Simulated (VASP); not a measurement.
## K15Te8 (a cell with a defect): single point with PBE

Crystal: K15Te8 (a cell with a defect).

```
K Te
1.0
     0.00000    8.15200    8.15200
     8.15200    0.00000    8.15200
     8.15200    8.15200    0.00000
K Te
15 8
Direct
  0.10113 0.15410 0.08088
  0.35612 0.36835 0.34241
  0.11516 0.10751 0.66535
  0.41448 0.38599 0.87854
  0.07747 0.61358 0.15698
  0.35357 0.87937 0.39422
  0.11512 0.62533 0.64669
  0.35197 0.88511 0.89988
  0.67325 0.05059 0.13358
  0.84304 0.37149 0.40917
  0.57292 0.14759 0.67021
  0.87110 0.43238 0.84909
  0.65521 0.59110 0.14636
  0.87571 0.87902 0.37187
  0.85903 0.87872 0.88300
  0.98624 0.98873 0.97355
  0.97161 0.99711 0.52386
  0.05049 0.48397 0.97712
  0.00311 0.46784 0.51057
  0.49338 0.02482 0.00483
  0.49322 0.00190 0.50185
  0.53229 0.48181 0.04289
  0.49896 0.51884 0.47745
```

```
Program             : VASP 6.6.1
Task                : single point
Functional          : PBE
Potentials or basis : VASP PAW PBE potentials, release 64 (K_sv, Te)
Cutoff              : 520 eV
k mesh              : 1 × 1 × 1
Occupations         : fermi-dirac, width 0.05 eV
Spin                : no spin polarisation
```

```
Largest force          : 2.022 eV/Å
Band gap on the k mesh : 1.33 eV, direct
```

Forces in eV/Å, atoms in the order of the input:
```
K   -0.034  0.513 -0.229
K    0.537  0.807 -0.629
K   -0.919 -0.840  0.986
K    0.110 -0.040  0.365
K   -0.040  0.144  0.354
K    0.001  0.031  0.103
K   -0.631 -0.334  0.523
K   -0.602  0.295  0.011
K    1.282 -0.498 -0.502
K   -0.096  0.293  0.031
K   -0.697 -0.562  0.362
K   -0.122 -0.247 -0.352
K    0.093 -0.201  0.387
K    0.196  0.137 -0.349
K   -0.635 -0.419 -0.408
Te   0.706  1.881  0.225
Te  -0.129 -0.164  0.114
Te   0.689 -0.041 -0.328
Te   0.254 -0.192  0.346
Te   0.060  0.053 -0.759
Te   0.191  0.178  0.010
Te  -0.667 -0.949  0.418
Te   0.455  0.154 -0.680
```

Levels at points of the mesh, in eV from the valence-band top:
| k point | band 90 | band 91 | band 92 | band 93 | band 94 | band 95 |
| --- | --- | --- | --- | --- | --- | --- |
| (0.00, 0.00, 0.00) | -0.23 | -0.07 | 0.00 | 1.33 | 2.27 | 2.47 |

Wall time 3.6 min on 1 thread of Intel(R) Xeon(R) 6975P-C (Granite Rapids) (shared host), peak memory 1.1 GiB.

Caveat: the cell carries a net charge on a neutralising background, which shifts energy and pressure; the cell is charged against a uniform background, so pressure and absolute levels hang on convention; spin-orbit coupling is left out, which moves the levels of the heavy elements. As with any semilocal functional, this PBE gap is likely too small.
